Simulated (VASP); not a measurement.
# SnSb in VASP: work function with PBE

Aim: the work function of SnSb with PBE.

Program: VASP 6.6.1. These are calculated values, not measurements. Logs are shortened: lines on timing, memory, paths and dates and some standing lists are left out, and cuts for length are marked.

## 1. The cell of the first run

The cell holds a slab with vacuum, 8 atoms: a = 4.335 Å, b = 4.335 Å, c = 27.387 Å, α = 90.00°, β = 90.00°, γ = 120.00°.

## 2. Work function, PBE (the (1 1 1) slab of SnSb, cut from the database cell, not relaxed)

The input, INCAR:

```
PREC = Accurate
ENCUT = 520
EDIFF = 1E-6
ISMEAR = 0
SIGMA = 0.05
LREAL = F
LASPH = T
NELM = 100
ALGO = Normal
ISIF = 2
LWAVE = F
LCHARG = T
LDIPOL = T
IDIPOL = 3
DIPOL = 0.5 0.5 0.500
GGA = PE
LELF = T
LVHAR = T
LVACPOTAV = T
```

The input, KPOINTS:

```
Automatic mesh
0
Gamma
  7 7 1
```

The input, POSCAR:

```
SnSb
1.0
    4.3345645687      0.0000000000      0.0000000000
   -2.1672822843      3.7538430308      0.0000000000
    0.0000000000      0.0000000000     27.3870500255
Sb Sn
4 4
Direct
    0.3333333333      0.6666666667      0.2738520576
    0.0000000000      0.0000000000      0.4030794532
    0.6666666667      0.3333333333      0.5323068489
    0.3333333333      0.6666666667      0.6615342446
    0.6666666667      0.3333333333      0.3384657554
    0.3333333333      0.6666666667      0.4676931511
    0.0000000000      0.0000000000      0.5969205468
    0.6666666667      0.3333333333      0.7261479424
```

Potentials or basis: VASP PAW PBE potentials, release 64 (Sb, Sn_d).

The run is started by

```console
$ cat potpaw_PBE.64/Sb/POTCAR potpaw_PBE.64/Sn_d/POTCAR > POTCAR
$ mpirun -np 1 vasp_std > vasp.out
```

OUTCAR:

```text
PREC = Accurate
   ENCUT = 520
   EDIFF = 1E-6
   ISMEAR = 0
   LREAL = F
   LASPH = T
   NELM = 100
   ISIF = 2
   GGA = PE

 ion  position               nearest neighbor table
   1  0.333  0.667  0.274-   5 3.06   5 3.06   5 3.06
   2  0.000  0.000  0.403-   5 3.06   5 3.06   5 3.06   6 3.07   6 3.07   6 3.07
   3  0.667  0.333  0.532-   6 3.06   6 3.06   6 3.06   7 3.07   7 3.07   7 3.07
   4  0.333  0.667  0.662-   8 3.06   7 3.06   8 3.06   7 3.06   7 3.06   8 3.06
   5  0.667  0.333  0.338-   1 3.06   2 3.06   1 3.06   2 3.06   2 3.06   1 3.06
   6  0.333  0.667  0.468-   3 3.06   3 3.06   3 3.06   2 3.07   2 3.07   2 3.07
   7  0.000  0.000  0.597-   4 3.06   4 3.06   4 3.06   3 3.07   3 3.07   3 3.07
   8  0.667  0.333  0.726-   4 3.06   4 3.06   4 3.06

  LATTYP: Found a hexagonal cell.
 ALAT       =     4.3345645687
 C/A-ratio  =     6.3182932429

  Lattice vectors:

 A1 = (   4.3345645687,   0.0000000000,   0.0000000000)
 A2 = (  -2.1672822843,   3.7538430308,   0.0000000000)
 A3 = (   0.0000000000,   0.0000000000,  27.3870500255)

Analysis of symmetry for initial positions (statically):
=====================================================================
 Subroutine PRICEL returns:
 Original cell was already a primitive cell.

 Routine SETGRP: Setting up the symmetry group for a
 hexagonal supercell.

 Subroutine GETGRP returns: Found  6 space group operations
 (whereof  6 operations were pure point group operations)
 out of a pool of 24 trial point group operations.

The static configuration has the point symmetry C_3v.

Analysis of symmetry for dynamics (positions and initial velocities):
=====================================================================
 Subroutine PRICEL returns:
 Original cell was already a primitive cell.

 Routine SETGRP: Setting up the symmetry group for a
 hexagonal supercell.

 Subroutine GETGRP returns: Found  6 space group operations
 (whereof  6 operations were pure point group operations)
 out of a pool of 24 trial point group operations.

The dynamic configuration has the point symmetry C_3v.

 Subroutine INISYM returns: Found  6 space group operations
 (whereof  6 operations are pure point group operations),
 and found     1 'primitive' translations

----------------------------------------------------------------------------------------

                                     Primitive cell

  volume of cell :     445.6222

  direct lattice vectors                    reciprocal lattice vectors
     4.334564569  0.000000000  0.000000000     0.230703681  0.133196832  0.000000000
    -2.167282284  3.753843031  0.000000000     0.000000000  0.266393664  0.000000000
     0.000000000  0.000000000 27.387050025     0.000000000  0.000000000  0.036513608

  length of vectors
     4.334564569  4.334564569 27.387050025     0.266393664  0.266393664  0.036513608

  position of ions in fractional coordinates (direct lattice)
     0.333333333  0.666666667  0.273852058
     0.000000000  0.000000000  0.403079453
     0.666666667  0.333333333  0.532306849
     0.333333333  0.666666667  0.661534245
     0.666666667  0.333333333  0.338465755
     0.333333333  0.666666667  0.467693151
     0.000000000  0.000000000  0.596920547
     0.666666667  0.333333333  0.726147942

  ion indices of the primitive-cell ions
   primitive index   ion index
                 1           1
                 2           2
                 3           3
                 4           4
                 5           5
                 6           6
                 7           7
                 8           8

----------------------------------------------------------------------------------------

 KPOINTS: Automatic mesh

Automatic generation of k-mesh.
 Grid dimensions read from file:
 generate k-points for:    7    7    1

 Generating k-lattice:

  Cartesian coordinates                     Fractional coordinates (reciprocal lattice)
     0.032957669  0.019028119  0.000000000     0.142857143  0.000000000  0.000000000
     0.000000000  0.038056238  0.000000000     0.000000000  0.142857143  0.000000000
     0.000000000  0.000000000  0.036513608     0.000000000  0.000000000  1.000000000

  Length of vectors
     0.038056238  0.038056238  0.036513608

  Shift w.r.t. Gamma in fractional coordinates (k-lattice)
     0.000000000  0.000000000  0.000000000

 Subroutine IBZKPT returns following result:
 ===========================================

 Found      8 irreducible k-points:

 Following reciprocal coordinates:
            Coordinates               Weight
  0.000000  0.000000  0.000000      1.000000
  0.142857  0.000000  0.000000      6.000000
  0.285714 -0.000000  0.000000      6.000000
  0.428571  0.000000  0.000000      6.000000
  0.142857  0.142857  0.000000      6.000000
  0.285714  0.142857  0.000000     12.000000
  0.428571  0.142857  0.000000      6.000000
  0.285714  0.285714  0.000000      6.000000
   k-points           NKPTS =      8   k-points in BZ     NKDIM =      8   number of bands    NBANDS=     45
   number of dos      NEDOS =    301   number of ions     NIONS =      8
   total plane-waves  NPLWV = 215040
   dimension x,y,z NGX =    32 NGY =   32 NGZ =  210
   dimension x,y,z NGXF=    64 NGYF=   64 NGZF=  420
   ions per type =               4   4
   NGX,Y,Z   is equivalent  to a cutoff of  12.27, 12.27, 12.75 a.u.
   NGXF,Y,Z  is equivalent  to a cutoff of  24.55, 24.55, 25.50 a.u.
 SYSTEM =  unknown system
   PREC   = accura    normal or accurate (medium, high low for compatibility)
   ISTART =      0    job   : 0-new  1-cont  2-samecut
   ICHARG =      2    charge: 1-file 2-atom 10-const
   ISPIN  =      1    spin polarized calculation?
   LNONCOLLINEAR =      F non collinear calculations
   LSORBIT =      F    spin-orbit coupling
   LASPH  =      T    aspherical Exc in radial PAW
   ENCUT  =  520.0 eV  38.22 Ry    6.18 a.u.   8.06  8.06 50.92*2*pi/ulx,y,z
   NELM   =    100;   NELMIN=  2; NELMDL= -5     # of ELM steps
   EDIFF  = 0.1E-05   stopping-criterion for ELM
   LREAL  =      F    real-space projection
   EDIFFG = 0.1E-04   stopping-criterion for IOM
   NSW    =      0    number of steps for IOM
   IBRION =     -1    ionic relax: 0-MD 1-quasi-New 2-CG
   NFREE  =      0    steps in history (QN), initial steepest desc. (CG)
   ISIF   =      2    stress and relaxation
   ISYM   =      2    0-nonsym 1-usesym 2-fastsym
   POTIM  = 0.5000    time-step for ionic-motion
   TEBEG  =    0.0;   TEEND  =   0.0 temperature during run
   PSTRESS=    0.0 pullay stress
   NELECT =      76.0000    total number of electrons
   NUPDOWN=      -1.0000    fix difference up-down
   EMIN   =  10.00;   EMAX   =-10.00  energy-range for DOS
   EFERMI =   0.00;   METHOD = LEGACY
   ISMEAR =     0;   SIGMA  =   0.05  broadening in eV -4-tet -1-fermi 0-gaus
   EFERMI_NEDOS =   21; number of points for ismear=-14 and -15
   IALGO  =     38    algorithm
   IMIX   =      4    mixing-type and parameters
     AMIX     =   0.40;   BMIX     =  1.00
     AMIX_MAG =   1.60;   BMIX_MAG =  1.00
  volume/ion in A,a.u.               =      55.70       375.90
  Fermi-wavevector in a.u.,A,eV,Ry     =   0.907870  1.715626 11.214306  0.824228
  Thomas-Fermi vector in A             =   2.031729
   LORBIT       =      0    0 simple, 1 ext, 2 COOP (PROOUT), +10 PAW based schemes
   GGA     = PE    functional components
   LHFCALC =     F    Hartree Fock is set to
   AEXX    =    0.0000 exact exchange contribution
   IVDW    =     0    specifies the selected vdW correction
   LEPSILON=     F    determine dielectric tensor
   LRPA    =     F    only Hartree local field effects (RPA)
 non-spin polarized calculation
 Gauss-broadening in eV      SIGMA  =   0.05
  energy-cutoff  :      520.00
  volume of cell :      445.62
 maximum number of plane-waves:     12030
   NGX = 17   NGY = 17   NGZ =101

 dipolmoment           0.000000      0.000000      0.172162 electrons x Angstroem

 number of electron      76.0000003 magnetization

 dipolmoment           0.000000      0.000000     -0.058977 electrons x Angstroem

 Free energy of the ion-electron system (eV)
  ---------------------------------------------------
  ext. energy  EPLUGINS =         0.00000000
  ---------------------------------------------------
  free energy    TOTEN  =       -30.72821624 eV

  energy without entropy =      -30.71851070  energy(sigma->0) =      -30.72336347

 E-fermi :   1.6259     XC(G=0):  -5.7579

 val. band max:        1.5874598237   @ k =   0.4286   0.1429   0.0000
 cond. band min:       1.6452214496   @ k =   0.1429   0.1429   0.0000
 fundamental gap:      0.0577616259
 Fermi energy:         1.6259198635

 k-point     1 :       0.0000    0.0000    0.0000
  band No.  band energies     occupation
      1     -19.8881      2.00000
      2     -19.8881      2.00000
      3     -19.8729      2.00000
      4     -19.8646      2.00000
      5     -19.8646      2.00000
      6     -19.8300      2.00000
[... 37 lines left out ...]
     44       3.7845      0.00000
     45       3.8202      0.00000

 k-point     2 :       0.1429    0.0000    0.0000
  band No.  band energies     occupation
      1     -19.8904      2.00000
      2     -19.8875      2.00000
      3     -19.8718      2.00000
      4     -19.8649      2.00000
      5     -19.8632      2.00000
      6     -19.8322      2.00000
[... 37 lines left out ...]
     44       4.1241      0.00000
     45       4.2176      0.00000

 k-point     3 :       0.2857   -0.0000    0.0000
  band No.  band energies     occupation
      1     -19.8956      2.00000
      2     -19.8866      2.00000
      3     -19.8703      2.00000
      4     -19.8644      2.00000
      5     -19.8595      2.00000
      6     -19.8373      2.00000
[... 229 lines left out ...]
     44       4.5026      0.00000
     45       4.8076      0.00000

 k-point     8 :       0.2857    0.2857    0.0000
  band No.  band energies     occupation
      1     -19.8959      2.00000
      2     -19.8913      2.00000
      3     -19.8664      2.00000
      4     -19.8627      2.00000
      5     -19.8587      2.00000
      6     -19.8375      2.00000
[... 37 lines left out ...]
     44       4.9309      0.00000
     45       5.1146      0.00000

------------------------ aborting loop because EDIFF is reached ----------------------------------------

  FORCE on cell =-STRESS in cart. coord.  units (eV):
  Direction    XX          YY          ZZ          XY          YZ          ZX
  --------------------------------------------------------------------------------------
  -------------------------------------------------------------------------------------
  Total       -1.1788732     -1.1788732      1.1789701     -0.0000000      0.0000000      0.0000000
  in kB       -4.2384869     -4.2384869      4.2388352     -0.0000000      0.0000000      0.0000000
  external PRESSURE =      -1.4127129 kB  Pullay stress =       0.0000000 kB

 VOLUME and BASIS-vectors are now :
 -----------------------------------------------------------------------------
  energy-cutoff  :      520.00
  volume of cell :      445.62
      direct lattice vectors                 reciprocal lattice vectors
     4.334564569  0.000000000  0.000000000     0.230703681  0.133196832  0.000000000
    -2.167282284  3.753843031  0.000000000     0.000000000  0.266393664  0.000000000
     0.000000000  0.000000000 27.387050025     0.000000000  0.000000000  0.036513608

 POSITION                                       TOTAL-FORCE (eV/Angst)
 -----------------------------------------------------------------------------------
     -0.00000      2.50256      7.50000        -0.000000     -0.000000      0.388766
      0.00000      0.00000     11.03916        -0.000000      0.000000      0.295733
      2.16728      1.25128     14.57831         0.000000      0.000000     -0.161302
     -0.00000      2.50256     18.11747        -0.000000      0.000000      0.727910
      2.16728      1.25128      9.26958         0.000000      0.000000     -0.855421
     -0.00000      2.50256     12.80874         0.000000      0.000000      0.113750
      0.00000      0.00000     16.34789        -0.000000     -0.000000     -0.231497
      2.16728      1.25128     19.88705        -0.000000      0.000000     -0.277939
 -----------------------------------------------------------------------------------
    total drift:                               -0.000000      0.000000     -0.000352

  FREE ENERGIE OF THE ION-ELECTRON SYSTEM (eV)
  ---------------------------------------------------
  free  energy   TOTEN  =       -30.7282162431 eV

  energy  without entropy=      -30.7185106990  energy(sigma->0) =      -30.72336347

 vacuum level on the upper side and lower side of the slab         5.754         6.410
```

Wall time 3 min (1 thread of Intel Xeon 6975P-C (Granite Rapids), shared host); peak memory 0.56 GiB.

What came out:

```
Free energy                     : -30.7282 eV
Largest force                   : 0.855 eV/Å
Band gap on the k mesh          : none (metal or under the smearing width)
Work function of the upper face : 4.13 eV
Work function of the lower face : 4.78 eV
```

Forces on the atoms (eV/Å):
```
Sb   0.000  0.000  0.389
Sb   0.000  0.000  0.296
Sb   0.000  0.000 -0.161
Sb   0.000  0.000  0.728
Sn   0.000  0.000 -0.855
Sn   0.000  0.000  0.114
Sn   0.000  0.000 -0.231
Sn   0.000  0.000 -0.278
```

Levels at points of the mesh, in eV from the Fermi level:
```csv
k point,band 34,band 35,band 36,band 37,band 38,band 39,band 40,band 41,band 42,band 43
"(0.00, 0.00, 0.00)",-0.33,-0.33,0.04,0.30,0.30,0.66,1.06,1.32,1.32,1.54
```
